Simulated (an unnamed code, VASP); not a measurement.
# Cross-check of Sn24O47 (V_O hop (2.9 A)) between VASP and the unnamed code, part 2 of 2

One calculation is typed for both programs; each brings its own data sets. How far apart do they land? The cell is taken from a series of runs on this material, whose earlier steps may have relaxed, scaled, displaced or heated it; both programs get it as it stands.

VASP 6.6.1 and the unnamed code.

So far: Starting point; VASP: single point, r2SCAN.

### 3. The unnamed code: single point, r2SCAN

Level of this step: the unnamed code beside VASP: Kohn-Sham DFT, plane waves, r2SCAN (unnamed code).

The unnamed code runs on its default PAW (the set named soft_2) files.

The same cell, functional and mesh now go to the unnamed code.

Contents of input.yaml:

```yaml
crystal:
  lattice:
    - [9.53680188, 0.0, 0.0]
    - [0.0, 9.53680188, 0.0]
    - [0.0, 0.0, 9.63728464]
  atoms:
    - { symbol: Sn, position: [0.23646178, 0.23910248, 0.15377355] }
    - { symbol: Sn, position: [4.343e-05, -0.01036779, -0.00245485] }
    - { symbol: O, position: [0.1034417, 0.4067427, 0.16864824] }
    - { symbol: O, position: [0.40057144, 0.10027262, 0.16863565] }
    - { symbol: O, position: [0.14643979, 0.14708016, -0.00750299] }
    - { symbol: O, position: [0.34398796, 0.34207847, 0.00129839] }
    - { symbol: Sn, position: [0.25481157, 0.26756116, 0.50656149] }
    - { symbol: Sn, position: [0.00090166, 0.00377522, 0.33129332] }
    - { symbol: O, position: [0.08609751, 0.3989762, 0.50113187] }
    - { symbol: O, position: [0.40425771, 0.10817147, 0.49610046] }
    - { symbol: O, position: [0.16524521, 0.16869777, 0.33651374] }
    - { symbol: O, position: [0.35138948, 0.46691564, 0.44251262] }
    - { symbol: Sn, position: [0.24613554, 0.24694615, 0.8329437] }
    - { symbol: Sn, position: [-0.00024383, 0.00372312, 0.66712758] }
    - { symbol: O, position: [0.09707835, 0.40506766, 0.8334089] }
    - { symbol: O, position: [0.39791957, 0.09096158, 0.83315243] }
    - { symbol: O, position: [0.1533956, 0.15698688, 0.66349239] }
    - { symbol: O, position: [0.35598822, 0.34039581, 0.67921887] }
    - { symbol: Sn, position: [0.25272945, 0.7465497, 0.16556471] }
    - { symbol: Sn, position: [-0.00069876, 0.50145787, -0.00048013] }
    - { symbol: O, position: [0.10596543, 0.9086898, 0.16850818] }
    - { symbol: O, position: [0.40243443, 0.58954151, 0.16686893] }
    - { symbol: O, position: [0.15315534, 0.65437111, -0.00194025] }
    - { symbol: O, position: [0.34986287, 0.84274769, -0.00075453] }
    - { symbol: Sn, position: [0.23505035, 0.75629786, 0.49693761] }
    - { symbol: Sn, position: [-0.00305175, 0.50025291, 0.33373754] }
    - { symbol: O, position: [0.09573367, 0.91164094, 0.4981657] }
    - { symbol: O, position: [0.14621094, 0.65823373, 0.33184625] }
    - { symbol: O, position: [0.35467826, 0.834371, 0.33803513] }
    - { symbol: Sn, position: [0.2540264, 0.74758308, 0.83003977] }
    - { symbol: Sn, position: [-0.00400295, 0.50000865, 0.66750453] }
    - { symbol: O, position: [0.10035485, 0.9003927, 0.82824736] }
    - { symbol: O, position: [0.4047885, 0.59178901, 0.82746188] }
    - { symbol: O, position: [0.15907434, 0.6467077, 0.66132867] }
    - { symbol: O, position: [0.35185329, 0.8380975, 0.65695875] }
    - { symbol: Sn, position: [0.75270174, 0.24553021, 0.16571132] }
    - { symbol: Sn, position: [0.49980239, -0.00070145, -0.00110862] }
    - { symbol: O, position: [0.59149101, 0.39272157, 0.1639887] }
    - { symbol: O, position: [0.91062863, 0.09787562, 0.16446424] }
    - { symbol: O, position: [0.65498248, 0.14950472, 0.00022545] }
    - { symbol: O, position: [0.8495639, 0.34501391, 0.00171728] }
    - { symbol: Sn, position: [0.75390369, 0.24816374, 0.50030892] }
    - { symbol: Sn, position: [0.49974368, 0.00098356, 0.33393614] }
    - { symbol: O, position: [0.61282734, 0.41210143, 0.50009097] }
    - { symbol: O, position: [0.90517031, 0.09750242, 0.49783938] }
    - { symbol: O, position: [0.65277523, 0.15496624, 0.33333349] }
    - { symbol: O, position: [0.84563849, 0.34693039, 0.33092364] }
    - { symbol: Sn, position: [0.75351765, 0.24637869, 0.83522642] }
    - { symbol: Sn, position: [0.49865837, 0.00294836, 0.66483499] }
    - { symbol: O, position: [0.60263719, 0.40129392, 0.83928314] }
    - { symbol: O, position: [0.90381422, 0.09283595, 0.83441792] }
    - { symbol: O, position: [0.65137146, 0.1564932, 0.6669006] }
    - { symbol: O, position: [0.84742588, 0.34433161, 0.66895871] }
    - { symbol: Sn, position: [0.74954924, 0.75231943, 0.16515476] }
    - { symbol: Sn, position: [0.49672604, 0.49836343, -0.00144007] }
    - { symbol: O, position: [0.5950218, 0.90496546, 0.16688765] }
    - { symbol: O, position: [0.90089314, 0.59594389, 0.16662349] }
    - { symbol: O, position: [0.65007687, 0.65247085, 0.00123241] }
    - { symbol: O, position: [0.84537958, 0.8439845, -0.00179563] }
    - { symbol: Sn, position: [0.75293778, 0.75598806, 0.50019283] }
    - { symbol: Sn, position: [0.51879456, 0.49922888, 0.32657092] }
    - { symbol: O, position: [0.59854619, 0.90845208, 0.49978] }
    - { symbol: O, position: [0.90187253, 0.59952298, 0.50029153] }
    - { symbol: O, position: [0.64932706, 0.66167167, 0.33500092] }
    - { symbol: O, position: [0.84827179, 0.84890585, 0.33077756] }
    - { symbol: Sn, position: [0.74424296, 0.74803274, 0.83140521] }
    - { symbol: Sn, position: [0.51020694, 0.48531059, 0.67044881] }
    - { symbol: O, position: [0.59501511, 0.90298056, 0.83085867] }
    - { symbol: O, position: [0.9000826, 0.59773409, 0.83239071] }
    - { symbol: O, position: [0.64287933, 0.65544566, 0.65991558] }
    - { symbol: O, position: [0.84712403, 0.84688152, 0.66790016] }
total_charge: 2
basis:
  ecutwfc: 500
  xc_grid: 2
hamiltonian:
  xc: r2scan
kpoints:
  mp_grid: { grid: [1, 1, 1], shift: [0.25, 0.25, 0.25] }
scf:
  occupations: { method: fixed }
  max_iter: 150
output:
  forces: true
  eigenvalues: true
checkpoint:
  write: "../qp2.top.r2scan.run"
  compress: false
  write_wavefunctions: false
  write_every: 100000
```

Started as:

```sh
> dft run input.yaml --threads 4 --pin off --max-ram 14131MiB --backend cpu --events-out ev --progress --plain --runs-dir out
```

Numbers of over 12 decimals in the logs are rounded to 6 here.

The program printed:

```text
Engine: dft, aarch64-unknown-linux-gnu
Pseudopotentials: kind: paw
Pseudopotential: Sn, paw, valence charge 14, recommended cutoff 500 eV (meta_gga), Sn.paw
Pseudopotential: O, paw, valence charge 6, recommended cutoff 500 eV (meta_gga), O.paw
Functional definition: r2SCAN
  parameter k0 = 0.174
  parameter k1 = 0.065
  parameter a1 = 4.9479
  exchange = r2scan_x(k0 = k0, k1 = k1, a1 = a1)
  correlation = r2scan_c
Crystal: 71 atoms, lattice volume = 876.517 Å³
Basis set: ecut = 500 eV, 22271 PW (Γ), exchange–correlation on 144×144×144 points (8 copies of the dense FFT grid, shifted against one another)
Bands: 379, of which v1, the nominal top of the filled ones, is band 308 counted from 1 (307 counted from 0)
Symmetry: 1 space group operations
Space group: P1 (ITA 1), of the structure as read, at distance tolerance 9.6e-5 Å
k-points: 1
Non-local potential: Sn, projectors of the file, l = 0: 2, l = 1: 2, l = 2: 2, l = 3: 2
Non-local potential: O, projectors of the file, l = 0: 2, l = 1: 2, l = 2: 1
PAW form: soft (Blöchl's): semilocal exchange-correlation on the pseudo side does not see the compensation charge
PAW frozen core: Sn, regenerated for the run's functional (the file was generated under x = pbe(κ = 0.804, μ = 0.219515), c = pbe(β = 0.066725))
PAW frozen core: O, regenerated for the run's functional (the file was generated under x = pbe(κ = 0.804, μ = 0.219515), c = pbe(β = 0.066725))
PAW one-centre angular grid: Sn, 590 points (default); XC on 249 of its mesh's 2787 points in the sphere
PAW one-centre angular grid: O, 302 points (default); XC on 160 Gauss nodes
Initial density: superposition of atomic densities (neutral atoms scaled as one to the charged cell's electrons: chi_scale 0, normalization atom), corrected by the library's trained network
Initial wavefunctions: pseudopotential atomic-orbital guess
Functional: x = r2scan, c = r2scan; τ floored in thin density (d = 2e-4 eV/Å³)
SCF iter   1: F=—  HF=-171677.340261 eV  |F-HF|=—  |Δ(HF+E_count)|=         —  Δρ=1.60e-2  dr2=1.63e0  dr2_τ=3.12e0  ethr=1.77e-3  ⟨swp⟩=4.0  Hψ=1377  notcnv=0  defer=69
preconditioner: auto → Resta (q_TF=auto, 2.573 Å⁻¹)  ε∞=3.3  [insulator: Δε(μ)=2.554 eV  Ē_g=20.630 eV  n_scr=250 (ndim 8)  ℏωp=31.1 eV  f_vac=0.029  ε∞_Penn≈3.3]
SCF iter   2: F=—  HF=-171678.127123 eV  |F-HF|=—  |Δ(HF+E_count)|=   7.87e-1  Δρ=7.66e-3  dr2=2.94e-1  dr2_τ=2.12e-2  ethr=2.64e-4  ⟨swp⟩=2.0  Hψ=593  notcnv=0  defer=69
SCF iter   3: F=—  HF=-171678.085345 eV  |F-HF|=—  |Δ(HF+E_count)|=   4.18e-2  Δρ=1.73e-3  dr2=2.21e-2  dr2_τ=2.77e-3  ethr=4.78e-5  ⟨swp⟩=3.0  Hψ=593  notcnv=0  defer=47
automatic band count: iteration 3 solves 357 bands in place of 379: the levels show a gap, and the empty bands left out lie too high to hold charge; the band table lists the bands solved (type scf.n_extra_bands for more)
SCF iter   4: F=—  HF=-171678.084049 eV  |F-HF|=—  |Δ(HF+E_count)|=   1.30e-3  Δρ=8.90e-4  dr2=5.96e-3  dr2_τ=9.17e-4  ethr=3.59e-6  ⟨swp⟩=2.0  Hψ=599  notcnv=0  defer=47
SCF iter   5: F=—  HF=-171678.083311 eV  |F-HF|=—  |Δ(HF+E_count)|=   7.37e-4  Δρ=2.74e-4  dr2=5.87e-4  dr2_τ=7.01e-5  ethr=9.67e-7  ⟨swp⟩=2.0  Hψ=599  notcnv=0  defer=47
SCF iter   6: F=—  HF=-171678.083460 eV  |F-HF|=—  |Δ(HF+E_count)|=   1.49e-4  Δρ=9.33e-5  dr2=8.41e-5  dr2_τ=6.85e-6  ethr=9.52e-8  ⟨swp⟩=2.0  Hψ=597  notcnv=0  defer=44
SCF iter   7: F=—  HF=-171678.084576 eV  |F-HF|=—  |Δ(HF+E_count)|=   1.12e-3  Δρ=4.11e-5  dr2=1.43e-5  dr2_τ=1.92e-6  ethr=1.37e-8  ⟨swp⟩=2.0  Hψ=521  notcnv=0  defer=44
SCF iter   8: F=—  HF=-171678.084575 eV  |F-HF|=—  |Δ(HF+E_count)|=   1.14e-6  Δρ=1.15e-5  dr2=1.10e-6  dr2_τ=9.56e-8  ethr=2.32e-9  ⟨swp⟩=2.0  Hψ=494  notcnv=0  defer=44
SCF iter   9: F=—  HF=-171678.084575 eV  |F-HF|=—  |Δ(HF+E_count)|=   5.66e-7  Δρ=3.75e-6  dr2=1.00e-7  dr2_τ=1.27e-8  ethr=1.62e-11  ⟨swp⟩=14.0  Hψ=1918  notcnv=0
SCF iter  10: F=-171678.084575 eV  HF=-171678.084575 eV  |F-HF|=3.57e-8  |Δ(HF+E_count)|=   2.47e-8  Δρ=2.68e-6  dr2=5.01e-8  dr2_τ=8.26e-9  ethr=1.62e-11  ⟨swp⟩=4.0  Hψ=1118  notcnv=0
SCF 1 converged in 10 iterations: F = -171678.084575 eV  dr2 = 5.01e-8
  greatest PAW one-centre occupation: 0.996 electrons in one spin orbital (limit 2), on the Sn atom at site 12 (counted from 0), in its partial waves of l = 2
SCF converged after 10 iterations
Free energy (F): -171678.084575 eV
Harris-Foulkes:  -171678.084575 eV  (|F-HF|=3.57e-8)
Internal energy: -171678.084575 eV  (E = F + TS)
E sigma→0 (E₀):  -171678.084575 eV
Fermi energy:    8.542521 eV
--- Per-component energies (eV) ---
  E_band       = -2110.586922
  E_kinetic    = 12805.107275
  E_local      = -35064.960446  (includes V_loc(G=0)·N_el)
  E_nonlocal   = 1524.590304
  E_hartree    = 18225.483551
  E_xc         = -12332.968578
  E_vxc        = -7333.896909  (∫ρ·V_xc dr)
  E_paw        = -107662.703967  (= ΣΔE_a)
  E_vpaw       = -10956.083011  (= ΣTr[D̂ρ^β])
  E_aug_tail   = 0.047510  (compensation charges beyond the density's cutoff)
  E_vtau       = 463.645719  (kinetic-family band-sum trace: ∫τ·v_τ [+ j·A + Jᵃ·Aᵃ] dr)
  E_ewald      = -49188.826678
  E_core_change = 16.146453  (= ΣΔE_core)
  E_smearing   = -0.000000  (= −TS)
  E_closure    = -0.000000  (closes the sum)
  E_deformation_potential = 34.756538  (in the stress; not in F)
  Σ components = -171678.084575   (vs F -171678.084575, Δ=0.00e0)
--- Forces (eV/Å), atoms counted from 1 ---
  atom   1  Sn    -0.01957370    -0.01464771    -0.08046141
  atom   2  Sn    -0.00376500     0.04176214    -0.02389226
  atom   3  O      0.01730733    -0.06476581     0.00281209
  atom   4  O     -0.04712604     0.02514447     0.01364180
  atom   5  O      0.01447969     0.00547889     0.02956340
  atom   6  O     -0.00542368     0.00103298     0.00045358
  atom   7  Sn    -0.08509870     0.00875537     0.08253696
  atom   8  Sn    -0.01345940    -0.01290000     0.02593494
  atom   9  O      0.03560176     0.02236270     0.01559807
  atom  10  O     -0.02234096     0.02062759    -0.01136617
  atom  11  O      0.03219367     0.03920834    -0.04466307
  atom  12  O      0.16032196    -0.06848417    -0.11780120
  atom  13  Sn     0.01714774     0.00342121    -0.02998449
  atom  14  Sn    -0.00568486     0.00569857    -0.00551967
  atom  15  O      0.01277141    -0.02765573     0.00817030
  atom  16  O     -0.00143156     0.02569439     0.00000607
  atom  17  O     -0.01154371    -0.01345068     0.02680651
  atom  18  O      0.01347556     0.04379221     0.00732366
  atom  19  Sn    -0.01174591    -0.01724164    -0.01406858
  atom  20  Sn    -0.01079736     0.01417287    -0.00913787
  atom  21  O     -0.01019027    -0.03145563     0.00637781
  atom  22  O      0.00333283     0.02272430    -0.01043557
  atom  23  O     -0.00921476    -0.01922524     0.00818534
  atom  24  O      0.01298629     0.02223364     0.00356743
[...]
atom  64  O     -0.01683906    -0.07268078    -0.00049171
  atom  65  O      0.02147935     0.02008153    -0.00663326
  atom  66  Sn     0.02121094     0.03427575     0.01359473
  atom  67  Sn     0.02315057    -0.04551963     0.12183431
  atom  68  O      0.02567428    -0.02764951     0.00305443
  atom  69  O     -0.02327470     0.00990386    -0.01644621
  atom  70  O     -0.01532326    -0.05644671     0.00268078
  atom  71  O      0.00533545     0.01241152    -0.01739802
  max |Σ_I F_I| component: 9.50e-3 eV/Å
--- Band table (eV) ---
  k-point 0: bands = [... 304 lower, 8.1997, 8.2488, 8.3963, 8.5425, 11.0191, 12.1021, 12.6052, 12.8809, ... 45 higher]
```

It took 42 s on 4 threads of Arm Neoverse V1, shared host; peak memory 2.5 GiB.

Reading the cycles: dr2 is the Hartree energy of the density residual (eV), the measure of convergence; HF is the Harris–Foulkes estimate of the energy, which meets the free energy F at convergence.

### 4. Side by side

Known differences besides the potentials themselves: VASP keeps PBE cores, the unnamed code makes them for the functional; fixed occupations in the unnamed code, narrow Gaussian smearing in VASP; the cutoff is 500 eV in the unnamed code and 580 eV in VASP (PREC = Accurate, projectors in real space). Total energies have different zeros and are not compared.

Compared:

| quantity | unnamed code | VASP | difference |
| --- | --- | --- | --- |
| gap on the k mesh (eV) | 2.477 | 2.478 | -0.002 |

Forces on 9 of the 71 atoms, those with the largest forces and the largest differences (eV/Å; atoms numbered as in POSCAR):

```csv
atom,"unnamed code x, y, z","VASP x, y, z"
Sn1,"-0.020, -0.015, -0.080","0.000, 0.001, -0.050"
Sn3,"-0.085, 0.009, 0.083","-0.082, 0.003, 0.070"
Sn9,"-0.075, 0.072, -0.001","-0.045, 0.042, 0.004"
Sn22,"-0.007, 0.056, -0.013","0.018, 0.072, -0.028"
Sn24,"0.023, -0.046, 0.122","0.003, -0.027, 0.095"
O27,"0.014, 0.005, 0.030","-0.022, -0.032, 0.004"
O32,"0.160, -0.068, -0.118","0.085, -0.056, -0.070"
O44,"0.028, -0.033, 0.002","0.055, -0.059, -0.004"
O56,"-0.001, -0.012, -0.027","0.032, -0.042, 0.001"
```

The forces differ by 18 meV/Å r.m.s., which is 55.5 % of the r.m.s. force of 0.033 eV/Å (both taken over all components). A gap on the mesh is an upper bound, since the band edges may lie between its points. The cell carries a charge of +2 e against a uniform background, so its pressure also hangs on how the neutralising background is counted, and in a defect's cell a gap may be the spacing between its levels.

### 5. Summary of results

| Quantity | Value |
| --- | --- |
| r.m.s. force difference (single point, r2SCAN) | 18 meV/Å |

**Reading.** The r.m.s. force difference is 18 meV/Å (single point, r2SCAN), beyond the 12 meV/Å picked in this series as the mark of a large difference. What causes the difference of the single point, r2SCAN pair stays open here. How closely two codes agree says nothing of how well the functional describes the real material.

[Lines on the potential files, build, host, timing and source positions are cut from VASP's logs without a mark.]

[Logs are printed without paths, hosts, clocks, repeated set-up lines and the standing remarks that a program may print on its own settings, such as how far it seeks lower states.]

[Hosts, paths, dates, database ids (printed as entryN), source tags and the programs' standing remarks are cut or masked in the printed files.]

[VASP runs that did not converge can be left out without a line of their own.]
